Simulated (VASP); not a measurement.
# GeS: the band gap up a ladder of functionals, part 5 of 5

Aim: the band gap of GeS at many levels of theory on one cell, with the cost of each. LASPH is on for some levels and off for others; the table marks which. The start is a cell from a database of measured crystal structures.

VASP 6.6.1, plane waves and PAW; the level of theory is named at each step.

So far, least gap on mesh and path (eV): step 2 (bands, level LDA, k 2×4×3) 1.03; step 5 (bands, level TB-mBJ, k 2×4×3) 1.56; step 6 (bands, level AM05, k 2×4×3) 1.06; step 8 (bands, level HSE06, k 2×4×3) 1.67; step 9 (bands, level HSEsol, k 2×4×3) 1.62.

### 10. Bands with PBE0, k 2×4×3

This step: PBE0; plane waves and PAW (Ge_d, S) (VASP 6.6.1).

PBE0 keeps a quarter of exact exchange at all ranges; it tends to overshoot small gaps.

The input, INCAR:

```
SYSTEM = GeS
PREC = Accurate
ENCUT = 410
EDIFF = 1E-06
NELM = 100
ISMEAR = 0
SIGMA = 0.02
LREAL = .FALSE.
ALGO = Normal
LHFCALC = .TRUE.
AEXX = 0.25
GGA = PE
LASPH = .TRUE.
NBANDS = 49
PRECFOCK = Fast
HFRCUT = -1
LORBIT = 11
LWAVE = .FALSE.
LCHARG = .FALSE.
KPAR = 2
```

The input, POSCAR:

```
GeS
1.0
   10.4810000000      0.0000000000      0.0000000000
    0.0000000000      3.6460000000      0.0000000000
    0.0000000000      0.0000000000      4.2990000000
Ge S
4 4
Direct
    0.1221000000      0.2500000000      0.1277000000
    0.3779000000      0.7500000000      0.6277000000
    0.6221000000      0.2500000000      0.3723000000
    0.8779000000      0.7500000000      0.8723000000
    0.8495000000      0.2500000000      0.5023000000
    0.6505000000      0.7500000000      0.0023000000
    0.3495000000      0.2500000000      0.9977000000
    0.1505000000      0.7500000000      0.4977000000
```

The input, KPOINTS:

```
Automatic mesh
0
Gamma
2 4 3
0 0 0
```

The input, KPOINTS_OPT:

```
Line mode
6
Line-mode
Reciprocal
  0.00000000   0.00000000   0.00000000 GAMMA
  0.00000000   0.50000000   0.00000000 X

  0.00000000   0.50000000   0.00000000 X
  0.00000000   0.50000000   0.50000000 S

  0.00000000   0.50000000   0.50000000 S
  0.00000000   0.00000000   0.50000000 Y

  0.00000000   0.00000000   0.50000000 Y
  0.00000000   0.00000000   0.00000000 GAMMA

  0.00000000   0.00000000   0.00000000 GAMMA
  0.50000000   0.00000000   0.00000000 Z

  0.50000000   0.00000000   0.00000000 Z
  0.50000000   0.50000000   0.00000000 U

  0.50000000   0.50000000   0.00000000 U
  0.50000000   0.50000000   0.50000000 R

  0.50000000   0.50000000   0.50000000 R
  0.50000000   0.00000000   0.50000000 T

  0.50000000   0.00000000   0.50000000 T
  0.50000000   0.00000000   0.00000000 Z

  0.00000000   0.00000000   0.50000000 Y
  0.50000000   0.00000000   0.50000000 T

  0.50000000   0.50000000   0.00000000 U
  0.00000000   0.50000000   0.00000000 X

  0.00000000   0.50000000   0.50000000 S
  0.50000000   0.50000000   0.50000000 R
```

PAW data sets: Ge_d and S (PBE family, release 64).

Started as:

```bash
$ mpirun -np 8 vasp_std
```

Numbers of over 12 decimals in the logs are rounded to 6 here.

The program printed:

```text
[banner, memory and clock lines left out]
running    8 mpi-ranks, on    1 nodes
[...]
[... a notice as in an earlier step ...]

 LDA part: xc-table for (Slater+PW92), standard interpolation
 [... a notice as in an earlier step ...]

 found WAVECAR, reading the header
  number of bands has changed, file:    49 present:    52
  trying to continue reading WAVECAR, but it might fail
 POSCAR, INCAR and KPOINTS ok, starting setup
[...]
HFRCUT set to (new)   9.800235
 reading WAVECAR
 random initialization beyond band           49
 the WAVECAR file was read successfully
 initial charge from wavefunction
 entering main loop
       N       E                     dE             d eps       ncg     rms          rms(c)
DAV:   1    -0.481470799346E+02   -0.48147E+02   -0.21527E+00  1536   0.158E+01    0.179E+00
DAV:   2    -0.481753324793E+02   -0.28253E-01   -0.25828E-01  1324   0.348E+00    0.128E+00
DAV:   3    -0.481681985675E+02    0.71339E-02   -0.21412E-02  1576   0.133E+00    0.784E-01
[...]
DAV:  11    -0.481649151606E+02    0.13561E-05   -0.61961E-07   740   0.413E-03    0.961E-03
DAV:  12    -0.481649145877E+02    0.57292E-06   -0.22237E-07   736   0.353E-03
   1 F= -.48164915E+02 E0= -.48164915E+02  d E =-.203980E-23
 Start KPOINTS_OPT (optional k-point list driver)
k-point batch [1-12\72]
       N       E                     dE             ncg
DAV:   1    -0.218528547654E+02   -0.20127E+05     1596
DAV:   2    -0.995244164042E+04   -0.99306E+04     1248
DAV:   3    -0.120545628973E+05   -0.21021E+04     1336
DAV:   4    -0.122669372765E+05   -0.21237E+03     1456
[...]
DAV:   8    -0.122767663428E+05   -0.45996E-03     1548
DAV:   9    -0.122767663638E+05   -0.20958E-04     1152
DAV:  10    -0.122767663646E+05   -0.85097E-06      928
[...]
k-point batch [61-72\72]
       N       E                     dE             ncg
DAV:   1    -0.328521490724E+03   -0.28225E+05     1652
DAV:   2    -0.101589892853E+05   -0.98305E+04     1248
DAV:   3    -0.121665657705E+05   -0.20076E+04     1368
DAV:   4    -0.123545805607E+05   -0.18801E+03     1456
[...]
DAV:   9    -0.123625889597E+05   -0.25873E-04     1136
DAV:  10    -0.123625889612E+05   -0.14757E-05      920
DAV:  11    -0.123625889613E+05   -0.13598E-06      836
```

Run time: 28 min. Hardware: 8 MPI ranks of Intel Xeon 6975P-C (Granite Rapids), shared host; peak memory 2 GiB; 2.5 h of CPU time.

Parts of OUTCAR (step 10):

```text
 POSITION                                       TOTAL-FORCE (eV/Angst)
 -----------------------------------------------------------------------------------
      1.27973      0.91150      0.54898         0.117978      0.000000      0.087739
      3.96077      2.73450      2.69848        -0.117978      0.000000      0.087739
      6.52023      0.91150      1.60052         0.117978     -0.000000     -0.087739
      9.20127      2.73450      3.75002        -0.117978      0.000000     -0.087739
      8.90361      0.91150      2.15939        -0.039971      0.000000      0.092381
      6.81789      2.73450      0.00989         0.039971      0.000000      0.092381
      3.66311      0.91150      4.28911        -0.039971     -0.000000     -0.092381
      1.57739      2.73450      2.13961         0.039971      0.000000     -0.092381
 -----------------------------------------------------------------------------------
    total drift:                               -0.000040     -0.000011     -0.000021

  FREE ENERGIE OF THE ION-ELECTRON SYSTEM (eV)
  ---------------------------------------------------
  free  energy   TOTEN  =       -48.1649145877 eV

  energy  without entropy=      -48.1649145877  energy(sigma->0) =      -48.16491459

[... 2 parts as in an earlier step ...]

[... 1 further part left out ...]
[key lines of the parts left out:]
E-fermi :   4.4441
```

The k-mesh is coarse for unscreened exact exchange, which converges slowly with it.

Electronic bands along the path, in eV, zero at the valence-band top; v1 is the highest filled band, c1 the lowest empty one:

```csv
point,v4,v3,v2,v1,c1,c2,c3,c4
Γ,-2.00,-1.09,-0.97,-0.05,2.34,3.92,4.17,4.50
0.40 of the way,-2.25,-1.02,-0.46,-0.45,2.69,3.29,4.13,4.57
X,-1.65,-1.65,-1.26,-1.26,2.79,2.79,2.90,2.90
0.60 of the way,-2.56,-2.56,-1.19,-1.19,3.32,3.32,4.94,4.94
S,-2.52,-2.52,-1.64,-1.64,4.56,4.56,4.75,4.75
0.40 of the way,-2.14,-2.14,-1.02,-1.02,3.52,3.52,5.39,5.39
Y,-1.02,-1.02,-0.02,-0.02,2.90,2.90,3.88,3.88
0.40 of the way,-1.95,-0.86,-0.37,-0.01,2.99,3.01,3.54,4.09
Γ,-2.00,-1.09,-0.97,-0.05,2.34,3.92,4.17,4.50
0.40 of the way,-2.05,-1.46,-0.91,-0.13,2.81,3.83,4.03,4.42
Z,-2.27,-2.27,-0.49,-0.49,3.75,3.75,4.01,4.01
0.40 of the way,-2.07,-2.07,-0.43,-0.43,3.50,3.50,4.65,4.65
U,-1.67,-1.67,-1.67,-1.67,3.13,3.13,3.13,3.13
0.60 of the way,-1.75,-1.75,-1.75,-1.75,4.29,4.29,4.29,4.29
R,-1.70,-1.70,-1.70,-1.70,4.18,4.18,4.18,4.18
0.40 of the way,-1.90,-1.90,-1.55,-1.55,4.32,4.32,5.12,5.12
T,-0.82,-0.82,-0.06,-0.06,2.89,2.89,3.75,3.75
0.40 of the way,-1.38,-1.38,-0.48,-0.48,3.38,3.38,4.03,4.03
Z,-2.27,-2.27,-0.49,-0.49,3.75,3.75,4.01,4.01
jump to Y,-1.02,-1.02,-0.02,-0.02,2.90,2.90,3.88,3.88
0.40 of the way,-0.93,-0.93,-0.03,-0.03,2.89,2.89,3.83,3.83
T,-0.82,-0.82,-0.06,-0.06,2.89,2.89,3.75,3.75
jump to U,-1.67,-1.67,-1.67,-1.67,3.13,3.13,3.13,3.13
0.40 of the way,-1.68,-1.68,-1.51,-1.51,2.98,2.98,3.06,3.06
X,-1.65,-1.65,-1.26,-1.26,2.79,2.79,2.90,2.90
jump to S,-2.52,-2.52,-1.64,-1.64,4.56,4.56,4.75,4.75
```

Of the projections kept (Ge, S), the largest for each band there; the rest of the weight can lie on other orbitals:

```csv
point,v4,v3,v2,v1,c1,c2,c3,c4
Γ,S 0.81,S 0.70,S 0.56,S 0.66,Ge 0.86,Ge 0.71,Ge 0.69,Ge 0.72
X,Ge 0.60,Ge 0.60,Ge 0.51,Ge 0.51,Ge 0.68,Ge 0.68,Ge 0.64,Ge 0.64
S,Ge 0.50,Ge 0.50,S 0.64,S 0.64,Ge 0.68,Ge 0.68,Ge 0.53,Ge 0.53
Y,S 0.60,S 0.60,Ge 0.54,Ge 0.54,Ge 0.73,Ge 0.73,Ge 0.59,Ge 0.59
Γ,S 0.81,S 0.70,S 0.56,S 0.66,Ge 0.86,Ge 0.71,Ge 0.69,Ge 0.72
Z,S 0.79,S 0.79,S 0.68,S 0.68,Ge 0.77,Ge 0.77,Ge 0.66,Ge 0.66
```

The gap is 2.34 eV, indirect. Against LDA that is +1.31 eV; this run took 44 times the core time, on fewer points of the path.

### 11. Bands with PBE + SOC

This step: PBE, spin-orbit coupling; plane waves and PAW (Ge_d, S) (VASP 6.6.1).

Spin-orbit coupling needs spinors and the noncollinear program, where each band holds one electron.

The input, INCAR:

```
SYSTEM = GeS
PREC = Accurate
ENCUT = 410
EDIFF = 1E-06
NELM = 100
ISMEAR = 0
SIGMA = 0.02
LREAL = .FALSE.
ALGO = Normal
GGA = PE
LNONCOLLINEAR = .TRUE.
MAGMOM = 0 0 0 0 0 0 0 0 0 0 0 0 0 0 0 0 0 0 0 0 0 0 0 0
NBANDS = 98
GGA_COMPAT = .FALSE.
LASPH = .TRUE.
LSORBIT = .TRUE.
LORBIT = 11
LWAVE = .FALSE.
LCHARG = .FALSE.
KPAR = 4
NCORE = 2
```

POSCAR is that of step 10.

The input, KPOINTS:

```
Automatic mesh
0
Gamma
2 5 4
0 0 0
```

KPOINTS_OPT: that of step 10 with these lines changed.

```diff
@@ -1,3 +1,3 @@
 Line mode
-6
+12
 Line-mode
```

Started as:

```bash
$ mpirun -np 8 vasp_ncl
```

The program printed:

```text
[banner, memory and clock lines left out]
running    8 mpi-ranks, on    1 nodes
[...]
LDA part: xc-table for (Slater+PW92), standard interpolation
 POSCAR, INCAR and KPOINTS ok, starting setup
[...]
entering main loop
       N       E                     dE             d eps       ncg     rms          rms(c)
DAV:   1     0.110082362987E+04    0.11008E+04   -0.28345E+04  4588   0.327E+03
DAV:   2     0.209827604879E+03   -0.89100E+03   -0.84656E+03  3528   0.100E+03
DAV:   3    -0.933373172673E+01   -0.21916E+03   -0.20538E+03  3904   0.246E+02
DAV:   4    -0.361666890223E+02   -0.26833E+02   -0.26097E+02  4296   0.931E+01
[...]
DAV:  12    -0.366100461737E+02    0.76268E-05   -0.58080E-05  4384   0.458E-02    0.178E-02
DAV:  13    -0.366100487404E+02   -0.25667E-05   -0.13961E-05  3402   0.148E-02    0.955E-03
DAV:  14    -0.366100485231E+02    0.21727E-06   -0.49792E-06  3798   0.134E-02
   1 F= -.36610049E+02 E0= -.36610049E+02  d E =-.387174E-17  mag=    -0.0000     0.0000     0.0000
 Start KPOINTS_OPT (optional k-point list driver)
k-point batch [1-18\144]
       N       E                     dE             ncg
DAV:   1     0.593101882735E+04   -0.17678E+05     4618
DAV:   2    -0.101609269896E+05   -0.16092E+05     3528
DAV:   3    -0.139550634300E+05   -0.37941E+04     3816
DAV:   4    -0.144363131778E+05   -0.48125E+03     4248
[...]
DAV:   9    -0.144591850187E+05   -0.32490E-04     3408
DAV:  10    -0.144591850207E+05   -0.20326E-05     3084
DAV:  11    -0.144591850208E+05   -0.12014E-06     2496
[...]
k-point batch [127-144\144]
       N       E                     dE             ncg
DAV:   1     0.599484796195E+04   -0.36733E+05     4640
DAV:   2    -0.103592796364E+05   -0.16354E+05     3528
DAV:   3    -0.142413678697E+05   -0.38821E+04     3844
DAV:   4    -0.146895577147E+05   -0.44819E+03     4230
[...]
DAV:   9    -0.147095294945E+05   -0.55665E-04     3468
DAV:  10    -0.147095294978E+05   -0.32388E-05     3000
DAV:  11    -0.147095294979E+05   -0.15622E-06     2454
```

The job ended after 5.2 min (8 MPI ranks; peak memory 3.7 GiB).

Parts of OUTCAR (step 11):

```text
  Total        2.1154185      2.5564716      2.0675328      0.0000000      0.0000000      0.0000000
  in kB       20.6309887     24.9324367     20.1639753      0.0000000      0.0000000      0.0000000
  external PRESSURE =      21.9091336 kB  Pullay stress =       0.0000000 kB

 POSITION                                       TOTAL-FORCE (eV/Angst)
 -----------------------------------------------------------------------------------
      1.27973      0.91150      0.54898        -0.075174     -0.000000     -0.112983
      3.96077      2.73450      2.69848         0.075174      0.000000     -0.112983
      6.52023      0.91150      1.60052        -0.075174      0.000000      0.112983
      9.20127      2.73450      3.75002         0.075174      0.000000      0.112983
      8.90361      0.91150      2.15939         0.045970      0.000000     -0.108533
      6.81789      2.73450      0.00989        -0.045970     -0.000000     -0.108533
      3.66311      0.91150      4.28911         0.045970      0.000000      0.108533
      1.57739      2.73450      2.13961        -0.045970      0.000000      0.108533
 -----------------------------------------------------------------------------------
    total drift:                                0.000000      0.000000     -0.000000

  FREE ENERGIE OF THE ION-ELECTRON SYSTEM (eV)
  ---------------------------------------------------
  free  energy   TOTEN  =       -36.6100485231 eV

  energy  without entropy=      -36.6100485231  energy(sigma->0) =      -36.61004852

 magnetization (x)
# of ion       s       p       d       tot
------------------------------------------
    1        0.000   0.000   0.000   0.000
    2        0.000   0.000   0.000   0.000
    3        0.000   0.000   0.000   0.000
    4        0.000   0.000   0.000   0.000
    5        0.000   0.000   0.000   0.000
    6        0.000   0.000   0.000   0.000
    7        0.000   0.000   0.000   0.000
    8        0.000   0.000   0.000   0.000
--------------------------------------------------
tot          0.000   0.000   0.000   0.000

 magnetization (y)
# of ion       s       p       d       tot
------------------------------------------
    1        0.000   0.000  -0.000   0.000
    2       -0.000  -0.000   0.000  -0.000
    3       -0.000  -0.000   0.000  -0.000
    4        0.000   0.000  -0.000   0.000
    5       -0.000  -0.000   0.000  -0.000
    6        0.000   0.000   0.000   0.000
    7        0.000   0.000   0.000   0.000
    8       -0.000  -0.000   0.000  -0.000
--------------------------------------------------
tot          0.000   0.000   0.000   0.000

 magnetization (z)
# of ion       s       p       d       tot
------------------------------------------
    1        0.000   0.000   0.000   0.000
    2        0.000   0.000   0.000   0.000
    3        0.000   0.000   0.000   0.000
    4        0.000   0.000   0.000   0.000
    5        0.000   0.000   0.000   0.000
    6        0.000   0.000   0.000   0.000
    7        0.000   0.000   0.000   0.000
    8        0.000   0.000   0.000   0.000
--------------------------------------------------
tot          0.000   0.000   0.000   0.000

[... 1 part as in an earlier step ...]

[... 2 further parts left out ...]
[key lines of the parts left out:]
E-fermi :   5.0952
```

LASPH is switched on together with spin-orbit coupling, so the change from the scalar run holds both.

Electronic bands along the path, in eV, zero at the valence-band top; v1 is the highest filled band, c1 the lowest empty one:

```csv
point,v4,v3,v2,v1,c1,c2,c3,c4
Γ,-0.84,-0.84,0.00,0.00,1.12,1.12,2.58,2.58
0.55 of the way,-0.70,-0.70,-0.34,-0.34,1.40,1.40,1.66,1.66
X,-1.11,-1.11,-1.11,-1.11,1.56,1.56,1.56,1.56
0.55 of the way,-0.95,-0.95,-0.93,-0.93,1.83,1.83,1.88,1.88
S,-1.38,-1.38,-1.38,-1.38,3.15,3.15,3.15,3.15
0.45 of the way,-0.78,-0.78,-0.73,-0.73,2.11,2.11,2.17,2.17
Y,-0.18,-0.18,-0.18,-0.18,1.72,1.72,1.72,1.72
0.45 of the way,-0.30,-0.30,-0.02,-0.02,1.60,1.60,1.79,1.79
Γ,-0.84,-0.84,0.00,0.00,1.12,1.12,2.58,2.58
0.45 of the way,-0.70,-0.70,-0.08,-0.08,1.68,1.68,2.48,2.48
Z,-0.36,-0.36,-0.36,-0.36,2.41,2.41,2.41,2.41
0.45 of the way,-0.38,-0.38,-0.38,-0.38,1.97,1.97,2.02,2.02
U,-1.47,-1.47,-1.47,-1.47,1.81,1.81,1.81,1.81
0.55 of the way,-1.50,-1.50,-1.49,-1.49,2.78,2.78,2.81,2.81
R,-1.42,-1.42,-1.42,-1.42,2.82,2.82,2.82,2.82
0.45 of the way,-1.24,-1.24,-1.24,-1.24,2.97,2.97,2.97,2.97
T,-0.21,-0.21,-0.21,-0.21,1.70,1.70,1.70,1.70
0.45 of the way,-0.53,-0.53,-0.53,-0.53,2.15,2.15,2.15,2.15
Z,-0.36,-0.36,-0.36,-0.36,2.41,2.41,2.41,2.41
jump to Y,-0.18,-0.18,-0.18,-0.18,1.72,1.72,1.72,1.72
0.45 of the way,-0.19,-0.19,-0.19,-0.19,1.70,1.70,1.70,1.70
T,-0.21,-0.21,-0.21,-0.21,1.70,1.70,1.70,1.70
jump to U,-1.47,-1.47,-1.47,-1.47,1.81,1.81,1.81,1.81
0.45 of the way,-1.32,-1.32,-1.32,-1.32,1.69,1.69,1.69,1.69
X,-1.11,-1.11,-1.11,-1.11,1.56,1.56,1.56,1.56
jump to S,-1.38,-1.38,-1.38,-1.38,3.15,3.15,3.15,3.15
```

Of the projections kept (Ge, S), the largest for each band there; the rest of the weight can lie on other orbitals:

```csv
point,v4,v3,v2,v1,c1,c2,c3,c4
Γ,S 0.72,S 0.72,S 0.67,S 0.67,Ge 0.85,Ge 0.85,Ge 0.68,Ge 0.68
X,S 0.52,S 0.52,S 0.52,S 0.52,Ge 0.66,Ge 0.66,Ge 0.66,Ge 0.66
S,S 0.67,S 0.67,S 0.67,S 0.67,Ge 0.66,Ge 0.66,Ge 0.66,Ge 0.66
Y,Ge 0.50,Ge 0.50,Ge 0.50,Ge 0.50,Ge 0.70,Ge 0.70,Ge 0.70,Ge 0.70
Γ,S 0.72,S 0.72,S 0.67,S 0.67,Ge 0.85,Ge 0.85,Ge 0.68,Ge 0.68
Z,S 0.71,S 0.71,S 0.71,S 0.71,Ge 0.75,Ge 0.75,Ge 0.75,Ge 0.75
```

The gap is 1.12 eV, direct. That is the gap of PBE again, on another mesh; this run took 8.2 times the core time.

### 12. The ladder as a table

This step: ladder of functionals on one cell; plane waves and PAW (VASP 6.6.1).

No new run; the numbers come from the runs before.

A gap of 0 means none; cost is the wall time of each run, as given at its step, times its ranks, without the set-up around it; LASPH differs between rows, which moves results and costs too. Results by level, by row:

```csv
level,gap (eV),least direct gap (eV),pressure (GPa),cost (core minutes),LASPH
LDA,1.027,1.027,-2.61,5.07,off
PBEsol,1.042,1.042,-1.12,5.07,off
PBE,1.114,1.115,2.25,5.07,off
TB-mBJ,1.557,1.59,-,7.33,on
AM05,1.063,1.064,-0.85,6.27,off
HSE06,1.668,1.712,-,173,on
HSEsol,1.617,1.656,-,202,on
PBE0,2.339,2.393,-,221,on
PBE + SOC,1.118,1.119,2.19,41.6,on
```

### 13. Outcome

- gap, LDA: 1.03 eV
- gap, PBEsol: 1.04 eV
- gap, PBE: 1.11 eV
- gap, TB-mBJ: 1.56 eV
- gap, AM05: 1.06 eV
- gap, HSE06: 1.67 eV
- gap, HSEsol: 1.62 eV
- gap, PBE0: 2.34 eV
- gap, PBE + SOC: 1.12 eV

In words: For GeS, without spin-orbit coupling, the functional decides between a gap of 1.03 eV (LDA) and 2.34 eV (PBE0), while across these levels the cost spans a factor of 44. HSE06 moves the gap by +0.55 eV from PBE, at about 34 times the core time, though on fewer points of the path. PBE0 and HSE06 hold the same share of exact exchange; keeping its long-range part moves the gap by +0.67 eV, a figure that converges slowly with the mesh. Spin-orbit coupling changes the PBE gap by +0.00 eV (the two runs use different meshes). TB-mBJ lands -0.11 eV from HSE06 at 4.2 % of its cost. The levels disagree on whether the gap is direct: it is with LDA, PBEsol, PBE, AM05 and PBE + SOC. All levels use one geometry, and one mesh but for spin-orbit runs, kept coarse to afford the hybrids, so no gap here is fully converged. Costs come from a shared host, and the hybrids use PRECFOCK = Fast. These are single-particle gaps of a static lattice, without excitons or temperature. LASPH is on for some levels and off for others, so differences between them are not the functional's alone. The spin-orbit shifts include the switch to LASPH.

[Lines on the potential files, build, host, timing and source positions are cut from VASP's logs without a mark.]

[Logs are printed without paths, hosts, clocks, repeated set-up lines and the standing remarks that a program may print on its own settings, such as how far it seeks lower states.]

[Hosts, paths, dates, database ids (printed as entryN), source tags and the programs' standing remarks are cut or masked in the printed files.]

[A measured line is paired with the nearest computed mode of its activity, which favours agreement.]

[In band tables of VASP the shares of atoms and orbitals are scaled to a sum of 1 inside the atoms' spheres.]
